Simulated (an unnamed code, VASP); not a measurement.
## SnSe in two plane-wave programs

One calculation is typed for both programs; each brings its own data sets and cutoff. How far apart do they land?

Main program and level: unnamed code; plane waves, with VASP 6.6.1 beside it; band structure at HSE06.

### 1. Set-up

It takes space group Fm-3m (No. 225, cubic). Conventional cell: a = 6.020 Å, b = 6.020 Å, c = 6.020 Å, α = 90.00°, β = 90.00°, γ = 90.00°. Nearest to Sn lie 6 Se at 3.01 Å. Nearest to Se lie 6 Sn at 3.01 Å. Farther neighbours and most contacts between anions are not listed.

### 2. The unnamed code: band structure, HSE06

The unnamed code runs on its default PAW (the set named soft_2) files.

Levels along a path test the potential and the projectors away from the mesh points.

input.yaml reads:

```yaml
crystal:
  lattice:
    - [0.0, 3.01, 3.01]
    - [3.01, 0.0, 3.01]
    - [3.01, 3.01, 0.0]
  atoms:
    - { symbol: Sn, position: [0.0, 0.0, 0.0] }
    - { symbol: Se, position: [0.5, 0.5, 0.5] }
hamiltonian:
  xc: { exchange: pbe, correlation: pbe, exx: { coeff: 0.25, omega: 0.2 } }
  pseudopotentials: { kind: paw }
kpoints:
  mp_grid: { grid: [4, 4, 4] }
  band_path:
    path:
      - [0.0, 0.0, 0.0]
      - [0.5, 0.0, 0.5]
      - [0.5, 0.22222, 0.72222]
      - [0.40278, 0.34722, 0.75]
      - [0.125, 0.125, 0.25]
      - [0.27778, 0.27778, 0.27778]
      - [0.51389, 0.47222, 0.51389]
      - [0.55556, 0.38889, 0.55556]
      - [0.58333, 0.25, 0.66667]
      - [0.5, 0.30556, 0.69444]
      - [0.5, 0.47222, 0.52778]
      - [0.48611, 0.48611, 0.52778]
      - [0.625, 0.25, 0.625]
      - [0.5, 0.0, 0.5]
    npoints: 1
scf:
  occupations: { method: gaussian, width: 0.03 }
  n_extra_bands: 7
output:
  forces: true
  stress: true
  eigenvalues: true
```

The run is started by

```sh
$ dft run input.yaml --threads 4 --pin off --max-ram 9216MiB --backend cpu --events-out ev --progress --plain --runs-dir out
```

Numbers of over 12 decimals in the logs are rounded to 6 here.

The log of the run:

```text
Warning: output.stress: scf.convergence.dr2_threshold = 1e-7 eV (the SCF's general default) is looser than the 2e-10 eV advised for a printed stress (1e-10 eV for each atom of the cell: 2). What an SCF threshold leaves in a stress goes as its square root, and in the free energy as the threshold itself, and one threshold admits the most on a small cell: [figures from the program's tests cut] Set scf.convergence.dr2_threshold to 2e-10 eV or tighter. The threshold is an SCF's pass mark: one that does not reach it within its budget of iterations ends unconverged, or closes short of it on a stop that the run arms, and scf.convergence.dr2_threshold's page says what that costs each kind of run
Warning: output.stress: scf.exx.energy_threshold = 1e-6 eV is looser than the 2e-8 eV advised for a stress under a hybrid functional (1e-8 eV for each atom of the cell: 2). Every SCF of the exchange loop can meet its threshold on dr2 while the loop round them stops early: no threshold on dr2 bounds what that leaves in the stress. Set scf.exx.energy_threshold to 2e-8 eV or tighter. The threshold is the loop's pass mark: a loop that does not reach it within its budget of cycles ends unconverged, and scf.exx.energy_threshold's page has the law
scf.n_extra_bands = 7 over 15 filled bands (N_el = 30.0): the run solves 22 bands
Engine: dft, aarch64-unknown-linux-gnu
Pseudopotentials: kind: paw
Pseudopotential: Sn, paw, valence charge 14, recommended cutoff 420 eV (normal), Sn.paw
Pseudopotential: Se, paw, valence charge 16, recommended cutoff 420 eV (normal), Se.paw
Functional definition: unnamed
  parameter a_1 = 0.25
  parameter omega_1 = 0.2/angstrom
  exchange = pbe_x + (-a_1)*pbe_x_sr(omega_1) + a_1*exact_x_sr(omega_1)
  correlation = pbe_c
Crystal: 2 atoms, lattice volume = 54.542 Å³
Basis set: ecut = 420 eV, 1067 PW (Γ), exchange–correlation on 60×60×60 points (8 copies of the dense FFT grid, shifted against one another)
Bands: 22, of which v1, the nominal top of the filled ones, is band 15 counted from 1 (14 counted from 0)
Symmetry: 48 space group operations
Space group: Fm-3m (ITA 225), of the structure as read, at distance tolerance 3.8e-5 Å
k-points: 8 of 64
Non-local potential: Sn, projectors of the file, l = 0: 2, l = 1: 2, l = 2: 2, l = 3: 2
Non-local potential: Se, projectors of the file, l = 0: 2, l = 1: 2, l = 2: 3, l = 3: 1
PAW form: soft (Blöchl's): semilocal exchange-correlation on the pseudo side does not see the compensation charge
PAW frozen core: Sn, regenerated for the run's functional, and the local potential with it (the file was generated under x = pbe(κ = 0.804, μ = 0.219515), c = pbe(β = 0.066725))
PAW frozen core: Se, regenerated for the run's functional, and the local potential with it (the file was generated under x = pbe(κ = 0.804, μ = 0.219515), c = pbe(β = 0.066725))
PAW one-centre angular grid: Sn, 590 points (default); XC on 64 Gauss nodes
PAW one-centre angular grid: Se, 590 points (default); XC on 64 Gauss nodes
Initial density: superposition of atomic densities (neutral atoms: chi_scale 0, normalization atom), corrected by the library's trained network
Initial wavefunctions: pseudopotential atomic-orbital guess
Functional: x = pbe(κ = 0.804, μ = 0.219515), c = pbe(β = 0.066725), warm-up for x = pbe(κ = 0.804, μ = 0.219515) + 0.25 (exact − pbe) at short range (hse, ω = 0.2 Å⁻¹), c = pbe(β = 0.066725)
SCF iter   1: F=—  HF=-11494.209685 eV  |F-HF|=—  |Δ(HF+E_count)|=         —  Δρ=2.84e-3  dr2=6.87e-3  ethr=1.77e-3  ⟨swp⟩=11.8  Hψ=824  notcnv=0
preconditioner: auto → none  [insulator: Δε(μ)=0.583 eV  Ē_g=20.048 eV  σ=0.030 eV  W_gap=1.00  n_scr=14 (ndim 8)  ℏωp=22.5 eV  f_vac=0.016  D(μ)=0.00/eV (n_scr^D=0)]
SCF iter   2: F=—  HF=-11494.208821 eV  |F-HF|=—  |Δ(HF+E_count)|=   8.64e-4  Δρ=1.20e-3  dr2=7.71e-4  ethr=2.29e-5  ⟨swp⟩=5.0  Hψ=474  notcnv=0  defer=3
SCF iter   3: F=—  HF=-11494.208749 eV  |F-HF|=—  |Δ(HF+E_count)|=   7.26e-5  Δρ=6.52e-4  dr2=1.82e-4  ethr=2.57e-6  ⟨swp⟩=3.8  Hψ=384  notcnv=0  defer=2
SCF iter   4: F=—  HF=-11494.208795 eV  |F-HF|=—  |Δ(HF+E_count)|=   4.59e-5  Δρ=2.18e-4  dr2=3.51e-5  ethr=6.06e-7  ⟨swp⟩=2.9  Hψ=313  notcnv=0  defer=1
iter 5 solved again at ethr=5.40e-9 eV; its pass at ethr=1.17e-7 eV (dr2=1.62e-6 eV) is discarded
SCF iter   5: F=-11494.208800 eV  HF=-11494.208800 eV  |F-HF|=4.28e-7  |Δ(HF+E_count)|=   5.28e-6  Δρ=4.77e-5  dr2=1.56e-6  ethr=5.40e-9  ⟨swp⟩=4.1  Hψ=728  notcnv=0  defer=1
SCF 1 stopped early in 5 iterations: F = -11494.208800 eV  dr2 = 1.56e-6
  greatest PAW one-centre occupation: 1.000 electrons in one spin orbital (limit 2), on the Se atom at site 1 (counted from 0), in its partial waves of l = 2
Initial density: handed on by an earlier stage of this run
Initial wavefunctions: those handed on with the density
Functional: x = pbe(κ = 0.804, μ = 0.219515) + 0.25 (exact − pbe) at short range (hse, ω = 0.2 Å⁻¹), c = pbe(β = 0.066725)
Exchange kernel: α = 0.2500, screened, ω = 0.2000 Å⁻¹, Wigner–Seitz truncation, v(0) = 1112.6863 eV·Å³, q-mesh 4×4×4, nearest image of the exchange supercell L = 17.03 Å, pair-density grid 15×15×15, without the augmentation charges, whose exchange is taken in its separable form by FFT convolution over the k-point mesh (sized by the pseudopotential files, 24×24×24 at the most), smooth part of the exact exchange by density-matrix convolution
Frozen-core exchange: fock
SCF iter   1: F=—  HF=-11499.678960 eV  |F-HF|=—  |Δ(HF+E_count)|=         —  Δρ=4.72e-3  dr2=1.24e-2  ethr=5.22e-8  ⟨swp⟩=9.0  Hψ=983  notcnv=0
preconditioner: auto → none  [insulator: Δε(μ)=0.495 eV  Ē_g=13.399 eV  σ=0.030 eV  W_gap=1.00  n_scr=14 (ndim 8)  ℏωp=15.9 eV  f_vac=0.009  D(μ)=0.00/eV (n_scr^D=0)]
SCF iter   2: F=—  HF=-11499.671250 eV  |F-HF|=—  |Δ(HF+E_count)|=   7.71e-3  Δρ=2.36e-3  dr2=3.08e-3  ethr=5.22e-8  ⟨swp⟩=5.0  Hψ=636  notcnv=0
SCF iter   3: F=—  HF=-11499.670700 eV  |F-HF|=—  |Δ(HF+E_count)|=   5.51e-4  Δρ=7.56e-4  dr2=8.32e-4  ethr=5.22e-8  ⟨swp⟩=4.1  Hψ=619  notcnv=0
SCF iter   4: F=—  HF=-11499.676161 eV  |F-HF|=—  |Δ(HF+E_count)|=   5.46e-3  Δρ=6.60e-4  dr2=2.32e-4  ethr=5.22e-8  ⟨swp⟩=4.1  Hψ=607  notcnv=0
SCF iter   5: F=—  HF=-11499.676072 eV  |F-HF|=—  |Δ(HF+E_count)|=   8.89e-5  Δρ=8.07e-5  dr2=8.48e-6  ethr=5.22e-8  ⟨swp⟩=4.0  Hψ=443  notcnv=0
SCF iter   6: F=-11499.676127 eV  HF=-11499.676128 eV  |F-HF|=8.67e-7  |Δ(HF+E_count)|=   5.55e-5  Δρ=6.12e-5  dr2=1.96e-6  ethr=7.08e-9  ⟨swp⟩=4.1  Hψ=514  notcnv=0
SCF 2 stopped early in 6 iterations: F = -11499.676127 eV  dr2 = 1.96e-6
hybrid outer 1: dexx = +6.023e-3 eV, tail = 7.19e-5 eV
Exchange kernel: α = 0.2500, screened, ω = 0.2000 Å⁻¹, Wigner–Seitz truncation, v(0) = 1112.6863 eV·Å³, q-mesh 4×4×4, nearest image of the exchange supercell L = 17.03 Å, pair-density grid 15×15×15, without the augmentation charges, whose exchange is taken in its separable form by FFT convolution over the k-point mesh (sized by the pseudopotential files, 24×24×24 at the most), smooth part of the exact exchange by density-matrix convolution
Frozen-core exchange: fock
SCF iter   1: F=—  HF=-11499.676081 eV  |F-HF|=—  |Δ(HF+E_count)|=         —  Δρ=4.04e-5  dr2=4.46e-7  ethr=1.20e-6  ⟨swp⟩=3.2  Hψ=366  notcnv=0
preconditioner: auto → none  [insulator: Δε(μ)=0.487 eV  Ē_g=13.378 eV  σ=0.030 eV  W_gap=1.00  n_scr=14 (ndim 8)  ℏωp=15.9 eV  f_vac=0.009  D(μ)=0.00/eV (n_scr^D=0)]
SCF iter   2: F=—  HF=-11499.676083 eV  |F-HF|=—  |Δ(HF+E_count)|=   1.13e-6  Δρ=2.13e-5  dr2=1.82e-7  ethr=1.21e-9  ⟨swp⟩=4.1  Hψ=567  notcnv=0
SCF iter   3: F=—  HF=-11499.676083 eV  |F-HF|=—  |Δ(HF+E_count)|=   8.93e-9  Δρ=9.45e-6  dr2=9.96e-8  ethr=3.33e-10  ⟨swp⟩=2.0  Hψ=299  notcnv=0
SCF iter   4: F=—  HF=-11499.676083 eV  |F-HF|=—  |Δ(HF+E_count)|=   4.56e-7  Δρ=6.93e-6  dr2=3.85e-8  ethr=5.95e-11  ⟨swp⟩=4.4  Hψ=587  notcnv=0  defer=1
SCF iter   5: F=-11499.676083 eV  HF=-11499.676083 eV  |F-HF|=4.62e-10  |Δ(HF+E_count)|=   1.27e-8  Δρ=6.34e-7  dr2=8.63e-10  ethr=5.95e-11  ⟨swp⟩=3.0  Hψ=323  notcnv=0
SCF 3 converged in 5 iterations: F = -11499.676083 eV  dr2 = 8.63e-10
  Residual-converged pass: ⟨swp⟩=3.0  Hψ=318  notcnv=0  max |occ|·‖R‖ = 2.3e-6 eV (tolerance 2.4e-6 eV)  dr2=8.52e-10  dr2_onsite=8.37e-10  max |Δocc| = 1.8e-38
hybrid outer 2: dexx = +4.295e-7 eV, tail = 1.67e-8 eV, Δε = 3.76e-3 eV (about 1.20e-4 eV left of the loop's levels)
NSCF: frozen V_eff on 14 k-points
hybrid SCF converged: 2 outer / 11 inner (+5 warm-up), last move |dexx| = 4.30e-7 eV, tail = 1.67e-8 eV
Stability not checked: this state was not tested for a lower state beside it, because the functional holds exact exchange (a hybrid, or Hartree-Fock), whose exchange loop this test does not read (fock_operator; see scf.lower_state_search)
Free energy (F): -11499.676083 eV
Frozen-core exchange: fock
Harris-Foulkes:  -11499.676083 eV  (|F-HF|=4.62e-10)
Internal energy: -11499.676083 eV  (E = F + TS)
E sigma→0 (E₀):  -11499.676083 eV
Fermi energy:    9.340330 eV
--- Per-component energies (eV) ---
  E_band       = -554.223751
  E_kinetic    = 300.821328
  E_local      = -3319.770461  (includes V_loc(G=0)·N_el)
  E_nonlocal   = -629.897630
  E_hartree    = 1748.104967
  E_xc         = -384.013400
  E_vxc        = -155.310485  (∫ρ·V_xc dr)
  E_exx        = -104.616977  (= α·E_x^exact, valence–valence)
  E_paw        = -6047.106165  (= ΣΔE_a)
  E_vpaw       = -37.043119  (= ΣTr[D̂ρ^β])
  E_aug_tail   = -0.000576  (compensation charges beyond the density's cutoff)
  E_ewald      = -3062.385987
  E_core_change = -0.811183  (= ΣΔE_core)
  E_smearing   = -0.000000  (= −TS)
  E_closure    = 0.000001  (closes the sum)
  Σ components = -11499.676083   (vs F -11499.676083, Δ=0.00e0)
--- Forces (eV/Å), atoms counted from 1 ---
  atom   1  Sn    -0.00000000     0.00000000    -0.00000000
  atom   2  Se    -0.00000000     0.00000000     0.00000000
  max |Σ_I F_I| component: 1.22e-29 eV/Å
--- Stress (GPa, compression-positive) ---
       -1.830107       0.000000      -0.000000
        0.000000      -1.830107       0.000000
        0.000000       0.000000      -1.830107
  P = ⅓ Tr σ = -1.8301 GPa (-18.301 kbar)
--- Band table (eV; the first three rows and the last of 8) ---
  k-point 0: bands = [... 11 lower, 3.4362, 6.2557, 6.2557, 6.2557, 13.9004, 13.9004, 13.9004, 15.2932, ... 3 higher]
  k-point 1: bands = [... 11 lower, 1.4026, 6.3468, 6.3468, 7.8242, 11.4433, 11.7820, 11.7820, 15.5942, ... 3 higher]
  k-point 2: bands = [... 11 lower, -0.1285, 6.5025, 6.5025, 9.0971, 9.5836, 10.4889, 10.4889, 17.8056, ... 3 higher]
  k-point 7: bands = [... 11 lower, 1.2143, 3.4864, 3.4864, 7.8792, 10.7767, 14.2475, 14.2475, 16.8760, ... 3 higher]
```

The job ended after 46 s (4 threads of Arm Neoverse N1, shared host; peak memory 0.76 GiB; 2.8 min of CPU time).

[end of part 1 of 2]

[Lines on the potential files, build, host, timing and source positions are cut from VASP's logs without a mark.]

[Logs are printed without paths, hosts, clocks, repeated set-up lines and the standing remarks that a program may print on its own settings, such as how far it seeks lower states.]

[Hosts, paths, dates, database ids (printed as entryN), source tags and the programs' standing remarks are cut or masked in the printed files.]
